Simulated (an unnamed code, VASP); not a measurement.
**AgCl: VASP beside the unnamed code**

One calculation is typed for both programs; each brings its own data sets. How far apart do they land? The cell is taken from a series of runs on this material, whose earlier steps may have relaxed, scaled, displaced or heated it; both programs get it as it stands.

Program: the unnamed code. Level of theory: plane waves, with VASP 6.6.1 beside it; PBEsol with D3(BJ). Results are calculated unless marked as measured.

## (1) Starting point

It takes space group Fm-3m (No. 225, cubic). The conventional cell has a = 5.545 Å, b = 5.545 Å, c = 5.545 Å, α = 90.00°, β = 90.00°, γ = 90.00°. Nearest to Ag lie 6 Cl at 2.77 Å. Nearest to Cl lie 6 Ag at 2.77 Å. Farther neighbours and most contacts between anions are not listed.

Coordinates:

```cif
data_structure
_symmetry_space_group_name_H-M 'Fm-3m'
_symmetry_Int_Tables_number 225
_cell_length_a 5.5453
_cell_length_b 5.5453
_cell_length_c 5.5453
_cell_angle_alpha 90.000
_cell_angle_beta 90.000
_cell_angle_gamma 90.000
_cell_volume 170.52
loop_
_atom_site_label
_atom_site_type_symbol
_atom_site_symmetry_multiplicity
_atom_site_Wyckoff_symbol
_atom_site_fract_x
_atom_site_fract_y
_atom_site_fract_z
_atom_site_occupancy
Ag1 Ag 4 a 0.00000 0.00000 0.00000 1
Cl1 Cl 4 b 0.50000 0.00000 0.00000 1
```

## (2) the unnamed code: relaxation of cell and atoms, PBEsol with D3(BJ)

The unnamed code runs on its default PAW (the set named soft_2) files.

The relaxed volume is the usual yardstick between codes: in a stiff, nearly cubic crystal its relative difference is about their pressure difference at one cell divided by the bulk modulus.

input.yaml

```yaml
crystal:
  lattice:
    - [0.0, 2.7726629968, 2.7726629968]
    - [2.7726629968, 0.0, 2.7726629968]
    - [2.7726629968, 2.7726629968, 0.0]
  atoms:
    - { symbol: Ag, position: [0.0, 0.0, 0.0] }
    - { symbol: Cl, position: [0.5, 0.5, 0.5] }
kpoints:
  mp_grid: { grid: [8, 8, 8] }
hamiltonian:
  xc: pbesol
  dispersion: d3bj
scf:
  occupations: { method: gaussian, width: 0.02 }
output:
  forces: true
  stress: true
  eigenvalues: true
  write_density: true
  write_potential: true
  elf: true
  volumetric_format: npy
basis:
  ecutwfc: 420.0
relax:
  adjacent_minimum: "off"
  f_tol: 0.005
  max_steps: 60
  cell: { stress_tol: 0.03 }
```

On the command line:

```console
dft run input.yaml --threads 4 --pin off --max-ram 8192MiB --backend cpu --events-out ev --progress --plain --runs-dir out
```

Numbers of over 12 decimals in the logs are rounded to 6 here.

The log of the run:

```text
Engine: dft, aarch64-unknown-linux-gnu
Pseudopotentials: kind: paw
Pseudopotential: Ag, paw, valence charge 19, recommended cutoff 420 eV (normal), Ag.paw
Pseudopotential: Cl, paw, valence charge 7, recommended cutoff 420 eV (normal), Cl.paw
Functional definition: PBEsol
  exchange = pbesol_x
  correlation = pbesol_c
Crystal: 2 atoms, lattice volume = 42.631 Å³
Basis set: ecut = 420 eV, 869 PW (Γ), exchange–correlation on 54×54×54 points (8 copies of the dense FFT grid, shifted against one another)
Bands: 17, of which v1, the nominal top of the filled ones, is band 13 counted from 1 (12 counted from 0)
Symmetry: 48 space group operations
Space group: Fm-3m (ITA 225), of the structure as read, at distance tolerance 3.5e-5 Å
k-points: 29 of 512
Non-local potential: Ag, projectors of the file, l = 0: 3, l = 1: 2, l = 2: 2, l = 3: 1
Non-local potential: Cl, projectors of the file, l = 0: 2, l = 1: 2, l = 2: 2
PAW form: soft (Blöchl's): semilocal exchange-correlation on the pseudo side does not see the compensation charge
PAW frozen core: Ag, regenerated for the run's functional, and the local potential with it (the file was generated under x = pbe(κ = 0.804, μ = 0.219515), c = pbe(β = 0.066725))
PAW frozen core: Cl, regenerated for the run's functional, and the local potential with it (the file was generated under x = pbe(κ = 0.804, μ = 0.219515), c = pbe(β = 0.066725))
PAW one-centre angular grid: Ag, 590 points (default); XC on 64 Gauss nodes
PAW one-centre angular grid: Cl, 110 points (default); XC on 64 Gauss nodes
Initial density: superposition of atomic densities (neutral atoms: chi_scale 0, normalization atom), corrected by the library's trained network
Initial wavefunctions: pseudopotential atomic-orbital guess
Functional: x = pbesol(κ = 0.804, μ = 0.123457), c = pbesol(β = 0.046)
SCF iter   1: F=—  HF=-8584.350665 eV  |F-HF|=—  |Δ(HF+E_count)|=         —  Δρ=7.41e-3  dr2=2.57e-2  ethr=1.77e-3  ⟨swp⟩=5.3  Hψ=2361  notcnv=0
preconditioner: auto → none  [insulator: Δε(μ)=0.639 eV  Ē_g=10.752 eV  σ=0.020 eV  W_gap=1.00  n_scr=14 (ndim 8)  ℏωp=24.1 eV  f_vac=0.036  D(μ)=0.00/eV (n_scr^D=0)  ε∞_Penn≈6.0]
SCF iter   2: F=—  HF=-8584.343233 eV  |F-HF|=—  |Δ(HF+E_count)|=   7.43e-3  Δρ=2.18e-3  dr2=9.37e-4  ethr=9.87e-5  ⟨swp⟩=2.1  Hψ=1069  notcnv=0
SCF iter   3: F=—  HF=-8584.342971 eV  |F-HF|=—  |Δ(HF+E_count)|=   2.62e-4  Δρ=8.14e-4  dr2=1.76e-4  ethr=3.60e-6  ⟨swp⟩=2.0  Hψ=882  notcnv=0
SCF iter   4: F=—  HF=-8584.342943 eV  |F-HF|=—  |Δ(HF+E_count)|=   2.77e-5  Δρ=3.63e-4  dr2=3.42e-5  ethr=6.77e-7  ⟨swp⟩=2.1  Hψ=664  notcnv=0
SCF iter   5: F=—  HF=-8584.342943 eV  |F-HF|=—  |Δ(HF+E_count)|=   8.01e-8  Δρ=3.51e-5  dr2=3.50e-7  ethr=1.31e-7  ⟨swp⟩=2.9  Hψ=862  notcnv=0
SCF iter   6: F=-8584.342943 eV  HF=-8584.342943 eV  |F-HF|=3.73e-9  |Δ(HF+E_count)|=   6.17e-8  Δρ=4.80e-6  dr2=7.88e-9  ethr=3.85e-10  ⟨swp⟩=9.0  Hψ=3321  notcnv=0
SCF 1 converged in 6 iterations: F = -8584.342943 eV  dr2 = 7.88e-9
  greatest PAW one-centre occupation: 1.001 electrons in one spin orbital (limit 2), on the Ag atom at site 0 (counted from 0), in its partial waves of l = 0
relax step   1: F+E_penalty+E_count = -8584.34294317 eV  Δ(F+E_penalty+E_count) = +0.000e0 eV  max|allowed force component| = 1.420e-29 eV/Å  Δτ_max = 0.0000 Å  P = -4.742 GPa  Ω = 42.631 Å³  (6 SCF iters, dr2 threshold 1.00e-7 eV, accepted)
[...]
relax step   2: F+E_penalty+E_count = -8584.40442748 eV  Δ(F+E_penalty+E_count) = -6.148e-2 eV  max|allowed force component| = 3.386e-30 eV/Å  Δτ_max = 0.0000 Å  P = +1.073 GPa  Ω = 38.174 Å³  energy of the carried Pulay correction = +6.591e-4 eV  (6 SCF iters, dr2 threshold 2.00e-7 eV, accepted)
[...]
relax step   3: F+E_penalty+E_count = -8584.40623391 eV  Δ(F+E_penalty+E_count) = -1.806e-3 eV  max|allowed force component| = 2.021e-30 eV/Å  Δτ_max = 0.0000 Å  P = -0.226 GPa  Ω = 38.924 Å³  energy of the carried Pulay correction = +5.430e-4 eV  (5 SCF iters, dr2 threshold 2.00e-7 eV, accepted)
[...]
relax step   4: F+E_penalty+E_count = -8584.40635100 eV  Δ(F+E_penalty+E_count) = -1.171e-4 eV  max|allowed force component| = 6.048e-30 eV/Å  Δτ_max = 0.0000 Å  P = -0.007 GPa  Ω = 38.792 Å³  energy of the carried Pulay correction = +5.634e-4 eV  (3 SCF iters, dr2 threshold 1.27e-7 eV, accepted)
[...]
relax step   5: F+E_penalty+E_count = -8584.40568363 eV  Δ(F+E_penalty+E_count) = +6.674e-4 eV  max|allowed force component| = 2.597e-30 eV/Å  Δτ_max = 0.0000 Å  P = -0.002 GPa  Ω = 38.792 Å³  stress off target by 1.55e-3 GPa  SCF on the basis re-selected at this cell (its energy is not comparable with the rows above)  (6 SCF iters)
basis re-selected at this cell: Δ(F+E_penalty+E_count) = +6.674e-4 eV, ΔP = +0.006 GPa vs the last step (what re-selecting the basis moved, of the pressure what is left beyond the Pulay correction that the steps carried, after the strain that the cell walked since its last selection, with what the two solves' SCF thresholds leave and, on support functions, any second-order correction that the steps lacked; it is no m [...]
SCF converged after 6 iterations
Free energy (F): -8584.405684 eV
Harris-Foulkes:  -8584.405684 eV  (|F-HF|=3.64e-12)
Internal energy: -8584.405684 eV  (E = F + TS)
E sigma→0 (E₀):  -8584.405684 eV
Fermi energy:    10.053324 eV
--- Per-component energies (eV) ---
  E_band       = -328.084932
  E_kinetic    = 690.004409
  E_local      = -3063.489251  (includes V_loc(G=0)·N_el)
  E_nonlocal   = 115.579648
  E_hartree    = 1348.632079
  E_xc         = -288.137220
  E_vxc        = -353.755121  (∫ρ·V_xc dr)
  E_paw        = -4479.768113  (= ΣΔE_a)
  E_vpaw       = -413.689171  (= ΣTr[D̂ρ^β])
  E_aug_tail   = 0.000398  (compensation charges beyond the density's cutoff)
  E_ewald      = -2907.015628
  E_disp       = -0.613176  (pairwise vdW)
  E_core_change = 0.401171  (= ΣΔE_core)
  E_smearing   = -0.000000  (= −TS)
  E_closure    = -0.000000  (closes the sum)
  Σ components = -8584.405684   (vs F -8584.405684, Δ=0.00e0)
--- Forces (eV/Å), atoms counted from 1 ---
  atom   1  Ag    -0.00000000     0.00000000    -0.00000000
  atom   2  Cl     0.00000000    -0.00000000     0.00000000
  max |Σ_I F_I| component: 3.22e-30 eV/Å
--- Stress (GPa, compression-positive) ---
       -0.001545       0.000000       0.000000
        0.000000      -0.001545       0.000000
        0.000000       0.000000      -0.001545
  P = ⅓ Tr σ = -0.0015 GPa (-0.015 kbar)
--- Band table (eV; the first three rows and the last of 29) ---
  k-point 0: bands = [... 9 lower, 6.8250, 6.9555, 6.9555, 6.9555, 10.4172, 20.1982, 20.1982, 20.1982]
  k-point 1: bands = [... 9 lower, 6.8493, 7.1367, 7.8219, 7.8219, 11.2058, 18.8425, 19.9277, 19.9277]
  k-point 2: bands = [... 9 lower, 7.0117, 7.3174, 8.7191, 8.7191, 12.5835, 17.2738, 18.6184, 18.6184]
  k-point 28: bands = [... 9 lower, 7.3440, 7.4078, 7.4379, 8.2255, 13.9039, 17.3789, 17.3789, 17.5514]
--- Relaxed structure (4 steps of the walk, 4 accepted, 1 SCFs on fresh bases) ---
  F+E_penalty+E_count = -8584.40568363 eV   max|allowed force component| = 2.597e-30 eV/Å   (the final SCF, on the basis selected at the relaxed cell)
  cell:  # Å, volume = 38.7918 Å³
    - [0, 2.686808, 2.686808]
    - [2.686808, 0, 2.686808]
    - [2.686808, 2.686808, 0]
  atoms:
    - { symbol: Ag, position: [0, 0, 0] }
    - { symbol: Cl, position: [0.5, 0.5, 0.5] }
```

It took 2.4 s on 4 threads of Arm Neoverse V1, shared host; peak memory 0.33 GiB.

Reading the cycles: dr2 is the Hartree energy of the density residual (eV), the measure of convergence; HF is the Harris–Foulkes estimate of the energy, which meets the free energy F at convergence.

## (3) VASP: relaxation of cell and atoms, PBEsol with D3(BJ)

The same cell, functional, mesh and smearing now go to VASP, with its own data sets.

Lines of VASP's logs that name or quote its potential files are left out.

INCAR

```
PREC = Accurate
ENCUT = 600
EDIFF = 1E-7
ISMEAR = 0
SIGMA = 0.02
LREAL = F
LASPH = T
NELM = 60
ALGO = Normal
ISIF = 3
LWAVE = F
LCHARG = F
GGA = PS
IVDW = 12
IBRION = 2
NSW = 80
EDIFFG = -0.005
```

POSCAR

```
AgCl
1.0
    0.0000000000      2.7726629968      2.7726629968
    2.7726629968      0.0000000000      2.7726629968
    2.7726629968      2.7726629968      0.0000000000
Ag Cl
1 1
Direct
    0.0000000000      0.0000000000      0.0000000000
    0.5000000000      0.5000000000      0.5000000000
```

KPOINTS

```
regular mesh
0
Gamma
  8 8 8
```

Potentials, in the order of the species: Ag and Cl (PBE family, release 64).

On the command line:

```console
mpirun -np 1 vasp_std > vasp.out
```

The log of the run:

```text
[banner, memory and clock lines left out]
POSCAR found type information on POSCAR AgCl
 POSCAR found :  2 types and       2 ions
|                                                                             |
|                                                                             |
|     You enforced a specific xc type in the INCAR file but a different       |
|     [... a line on the potential file left out ...]
|     I HOPE YOU KNOW WHAT YOU ARE DOING!                                     |
|                                                                             |

 LDA part: xc-table for (Slater+PW92), standard interpolation
 POSCAR, INCAR and KPOINTS ok, starting setup
 FFT: planning ... GRIDC
 FFT: planning ... GRID_SOFT
 FFT: planning ... GRID
 WAVECAR not read
 entering main loop
N       E                     dE             d eps       ncg     rms          rms(c)
DAV:   1     0.112651500644E+03    0.11265E+03   -0.96270E+03   754   0.141E+03
DAV:   2    -0.122797055024E+01   -0.11388E+03   -0.10648E+03   919   0.268E+02
DAV:   3    -0.616473423625E+01   -0.49368E+01   -0.49184E+01   874   0.608E+01
DAV:   4    -0.620579472386E+01   -0.41060E-01   -0.41056E-01   859   0.620E+00
DAV:   5    -0.620637632695E+01   -0.58160E-03   -0.58160E-03   874   0.746E-01    0.643E+00
DAV:   6    -0.604570309758E+01    0.16067E+00   -0.37813E-01   828   0.866E+00    0.419E+00
DAV:   7    -0.604338722242E+01    0.23159E-02   -0.75913E-02   764   0.220E+00    0.192E+00
DAV:   8    -0.604198724114E+01    0.14000E-02   -0.47523E-03   819   0.862E-01    0.328E-01
DAV:   9    -0.604193420584E+01    0.53035E-04   -0.56733E-04   869   0.366E-01    0.579E-02
DAV:  10    -0.604196335944E+01   -0.29154E-04   -0.66820E-05   789   0.768E-02    0.149E-02
DAV:  11    -0.604196749264E+01   -0.41332E-05   -0.33615E-06   807   0.188E-02    0.364E-03
DAV:  12    -0.604196741235E+01    0.80299E-07   -0.17485E-07   844   0.434E-03
   1 F= -.65988758E+01 E0= -.65988758E+01  d E =-.659888E+01
       N       E                     dE             d eps       ncg     rms          rms(c)
DAV:   1    -0.771378518757E+01   -0.16718E+01   -0.29268E+01   754   0.596E+01    0.937E+00
DAV:   2    -0.614047850987E+01    0.15733E+01   -0.55546E+00   754   0.261E+01    0.230E+00
DAV:   3    -0.605793429378E+01    0.82544E-01   -0.19471E-01   764   0.358E+00    0.139E+00
DAV:   4    -0.605120142938E+01    0.67329E-02   -0.20044E-02   799   0.112E+00    0.764E-01
DAV:   5    -0.605020516913E+01    0.99626E-03   -0.15828E-03   844   0.427E-01    0.202E-01
DAV:   6    -0.605021247483E+01   -0.73057E-05   -0.29810E-04   844   0.170E-01    0.452E-02
DAV:   7    -0.605020837891E+01    0.40959E-05   -0.99735E-06   779   0.275E-02    0.210E-02
DAV:   8    -0.605021169303E+01   -0.33141E-05   -0.23487E-06   829   0.164E-02    0.233E-03
DAV:   9    -0.605021176192E+01   -0.68889E-07   -0.18059E-07   520   0.537E-03
   2 F= -.66629255E+01 E0= -.66629255E+01  d E =-.640497E-01
       N       E                     dE             d eps       ncg     rms          rms(c)
DAV:   1    -0.604974819119E+01    0.46350E-03   -0.39915E-03   754   0.708E-01    0.999E-02
DAV:   2    -0.604954337669E+01    0.20481E-03   -0.56815E-04   754   0.299E-01    0.331E-02
DAV:   3    -0.604953022803E+01    0.13149E-04   -0.40809E-05   769   0.529E-02    0.222E-02
DAV:   4    -0.604953038790E+01   -0.15987E-06   -0.17241E-06   809   0.127E-02    0.788E-03
DAV:   5    -0.604953104229E+01   -0.65439E-06   -0.36449E-07   829   0.994E-03    0.119E-03
DAV:   6    -0.604953106388E+01   -0.21584E-07   -0.13601E-07   377   0.512E-03
   3 F= -.66629361E+01 E0= -.66629361E+01  d E =-.640603E-01
[... lines that VASP prints between these steps are left out, but for these:]
 reached required accuracy - stopping structural energy minimisation
```

From OUTCAR (step 3):

```text
 ion  position               nearest neighbor table
   1  0.000  0.000  0.000-   2 2.77   2 2.77   2 2.77   2 2.77   2 2.77   2 2.77
   2  0.500  0.500  0.500-   1 2.77   1 2.77   1 2.77   1 2.77   1 2.77   1 2.77

----------------------------------------------------------------------------------------

  volume of cell :      42.6306

  direct lattice vectors                    reciprocal lattice vectors
     0.000000000  2.772662997  2.772662997    -0.180332049  0.180332049  0.180332049
     2.772662997  0.000000000  2.772662997     0.180332049 -0.180332049  0.180332049
     2.772662997  2.772662997  0.000000000     0.180332049  0.180332049 -0.180332049

 Following reciprocal coordinates:
            Coordinates               Weight
  0.000000  0.000000  0.000000      1.000000
  0.125000  0.000000  0.000000      8.000000
  0.250000  0.000000  0.000000      8.000000
  0.375000  0.000000  0.000000      8.000000
  0.500000  0.000000  0.000000      4.000000
  0.125000  0.125000  0.000000      6.000000
  0.250000  0.125000  0.000000     24.000000
  0.375000  0.125000  0.000000     24.000000
  0.500000  0.125000  0.000000     24.000000
 -0.375000  0.125000  0.000000     24.000000
 -0.250000  0.125000  0.000000     24.000000
 -0.125000  0.125000  0.000000     12.000000
  0.250000  0.250000  0.000000      6.000000
  0.375000  0.250000  0.000000     24.000000
  0.500000  0.250000  0.000000     24.000000
 -0.375000  0.250000  0.000000     24.000000
 -0.250000  0.250000  0.000000     12.000000
  0.375000  0.375000  0.000000      6.000000
[...]
3       0.1675      2.00000
      4       0.2768      2.00000
      5       2.4925      2.00000
      6       2.5307      2.00000
      7       2.8717      2.00000
      8       4.1583      2.00000
      9       4.9428      2.00000
     10       9.3737      0.00000
     11      11.0727      0.00000
     12      12.7322      0.00000
     13      12.8809      0.00000

 k-point    11 :      -0.2500    0.1250    0.0000
  band No.  band energies     occupation
      1     -10.4394      2.00000
      2      -0.3693      2.00000
      3       0.3652      2.00000
      4       0.7426      2.00000
      5       2.3283      2.00000
      6       2.4394      2.00000
      7       2.7833      2.00000
      8       3.4988      2.00000
      9       4.7025      2.00000
     10       8.7675      0.00000
     11      12.0133      0.00000
     12      13.0238      0.00000
     13      13.4505      0.00000

 k-point    12 :      -0.1250    0.1250    0.0000
  band No.  band energies     occupation
      1     -10.6405      2.00000
      2       0.4365      2.00000
      3       0.7857      2.00000
      4       1.3160      2.00000
      5       2.1864      2.00000
      6       2.3020      2.00000
      7       2.7964      2.00000
      8       2.8117      2.00000
      9       3.9985      2.00000
     10       7.4941      0.00000
     11      13.5427      0.00000
     12      13.7921      0.00000
     13      14.8763      0.00000

 k-point    13 :       0.2500    0.2500    0.0000
  band No.  band energies     occupation
      1     -10.5026      2.00000
      2      -0.2460      2.00000
      3       1.3775      2.00000
      4       1.3775      2.00000
      5       1.8601      2.00000
      6       2.2462      2.00000
      7       2.9244      2.00000
      8       2.9244      2.00000
      9       3.4130      2.00000
     10       8.5053      0.00000
     11      12.2137      0.00000
     12      13.4676      0.00000
     13      15.0930      0.00000

 [... further k-points ...]

------------------------ aborting loop because EDIFF is reached ----------------------------------------

 Edisp (eV)   -0.61341

 E8    (eV) :    -0.3796

  FORCE on cell =-STRESS in cart. coord.  units (eV):
  Direction    XX          YY          ZZ          XY          YZ          ZX
  --------------------------------------------------------------------------------------
  augment    72.04915    72.04915    72.04915     0.00001     0.00001     0.00001
  -------------------------------------------------------------------------------------
  Total      -0.00202    -0.00202    -0.00202     0.00000     0.00000     0.00000
  in kB      -0.08337    -0.08337    -0.08337     0.00000     0.00000     0.00000
  external pressure =       -0.08 kB  Pullay stress =        0.00 kB

 VOLUME and BASIS-vectors are now :
 -----------------------------------------------------------------------------
  energy-cutoff  :      600.00
  volume of cell :       38.77
      direct lattice vectors                 reciprocal lattice vectors
    -0.000000000  2.686243389  2.686243389    -0.186133543  0.186133543  0.186133543
     2.686243389  0.000000000  2.686243389     0.186133543 -0.186133543  0.186133543
     2.686243389  2.686243389  0.000000000     0.186133543  0.186133543 -0.186133543

 POSITION                                       TOTAL-FORCE (eV/Angst)
 -----------------------------------------------------------------------------------
     -0.00000      0.00000      0.00000         0.000000      0.000000      0.000000
      2.68624      2.68624      2.68624         0.000000      0.000000     -0.000000
 -----------------------------------------------------------------------------------
    total drift:                                0.000000     -0.000000     -0.000000

  FREE ENERGIE OF THE ION-ELECTRON SYSTEM (eV)
  ---------------------------------------------------
  free  energy   TOTEN  =        -6.6629361490 eV

  energy  without entropy=       -6.6629361490  energy(sigma->0) =       -6.66293615

 reached required accuracy - stopping structural energy minimisation

[... 11 further parts left out ...]
```

CONTCAR:

```
AgCl
   1.00000000000000
    -0.0000000000000000    2.6862433893349738    2.6862433893349738
     2.6862433893349738    0.0000000000000000    2.6862433893349738
     2.6862433893349738    2.6862433893349738    0.0000000000000000
  Ag              Cl
     1     1
Direct
     0.0000000000000000    0.0000000000000000    0.0000000000000000
     0.5000000000000000    0.5000000000000000    0.5000000000000000
```

## (4) Differences

Known differences besides the potentials themselves: the data sets hold 26 valence electrons in the unnamed code (on its default PAW (the set named soft_2) files) and 18 in VASP; the cutoff is 420 eV in the unnamed code and 600 eV in VASP; the unnamed code makes its cores anew for this functional, VASP keeps those of its PBE data sets; the unnamed code adds a Pulay correction to the stress that steers its cell, VASP none. Total energies have different zeros and are not compared.

Both answers:

```tsv
quantity	unnamed code	VASP	difference
volume (Å³)	38.79	38.77	+0.06 %
edge a after relaxation, in the typed setting (Å)	3.800	3.799	+0.02 %
```

## (5) Summary of results

```
difference in volume (relaxation of cell and atoms, PBEsol with D3(BJ)) : 0.063 %
```

The difference in volume is 0.063 % (relaxation of cell and atoms, PBEsol with D3(BJ)), within the 1.2 % picked in this series as the mark of a large difference, as far as the stopping tolerances let one tell. The data sets hold unlike numbers of valence electrons (26 in the unnamed code and 18 in VASP), so part of the differences may come from the potentials. Such differences can come from data sets, numerical settings and the points named under the comparisons, not from the functional's error against experiment.

[Lines on the potential files, build, host, timing and source positions are cut from VASP's logs without a mark.]

[Logs are printed without paths, hosts, clocks, repeated set-up lines and the standing remarks that a program may print on its own settings, such as how far it seeks lower states.]

[Hosts, paths, dates, database ids (printed as entryN), source tags and the programs' standing remarks are cut or masked in the printed files.]

[VASP runs that did not converge can be left out without a line of their own.]
